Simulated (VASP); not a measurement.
**MnPt3: single point with PBEsol**

Crystal: MnPt3.

```xyz
4
Lattice="3.9000 0.0000 0.0000 0.0000 3.9000 0.0000 0.0000 0.0000 3.9000" Properties=species:S:1:pos:R:3 pbc="T T T"
Mn    0.0000    0.0000    0.0000
Pt    0.0000    1.9500    1.9500
Pt    1.9500    0.0000    1.9500
Pt    1.9500    1.9500    0.0000
```

```yaml
Program: VASP 6.6.1
Task: single point
Functional: PBEsol
Potentials_or_basis: VASP PAW PBE potentials, release 64 (Mn_pv, Pt)
Cutoff: 520 eV
k_mesh: 8 × 8 × 8
Occupations: fermi-dirac, width 0.08 eV
Spin: no spin polarisation
Dipole_correction: no
Further_INCAR_settings: ALGO = Normal; EDIFF = 1e-06; NBANDS = 30
```

```
Pressure : -15.3 GPa
```

Levels at points of the mesh, in eV from the Fermi level:
| k point | band 20 | band 21 | band 22 | band 23 | band 24 | band 25 |
| --- | --- | --- | --- | --- | --- | --- |
| (0.00, 0.00, 0.00) | 0.49 | 0.49 | 0.85 | 0.85 | 0.85 | 1.75 |
| (0.50, 0.00, 0.00) | -0.69 | -0.69 | -0.38 | 0.05 | 0.39 | 0.85 |
| (0.50, 0.50, 0.00) | -1.75 | -0.46 | -0.44 | -0.44 | 1.65 | 1.81 |
| (0.50, 0.50, 0.50) | -0.06 | -0.06 | -0.06 | 0.48 | 0.48 | 0.48 |

It took 50 s on 1 thread of AMD EPYC 9R45 (Zen 5), with other jobs on the host, peak memory 0.17 GiB.

Caveat: the PAW data sets were made with another functional, which shifts forces and pressure a little; spin-orbit coupling is left out, which moves the levels of the heavy elements. Spin polarisation is off, so any magnetic state and its effect on volume and gap are missing.
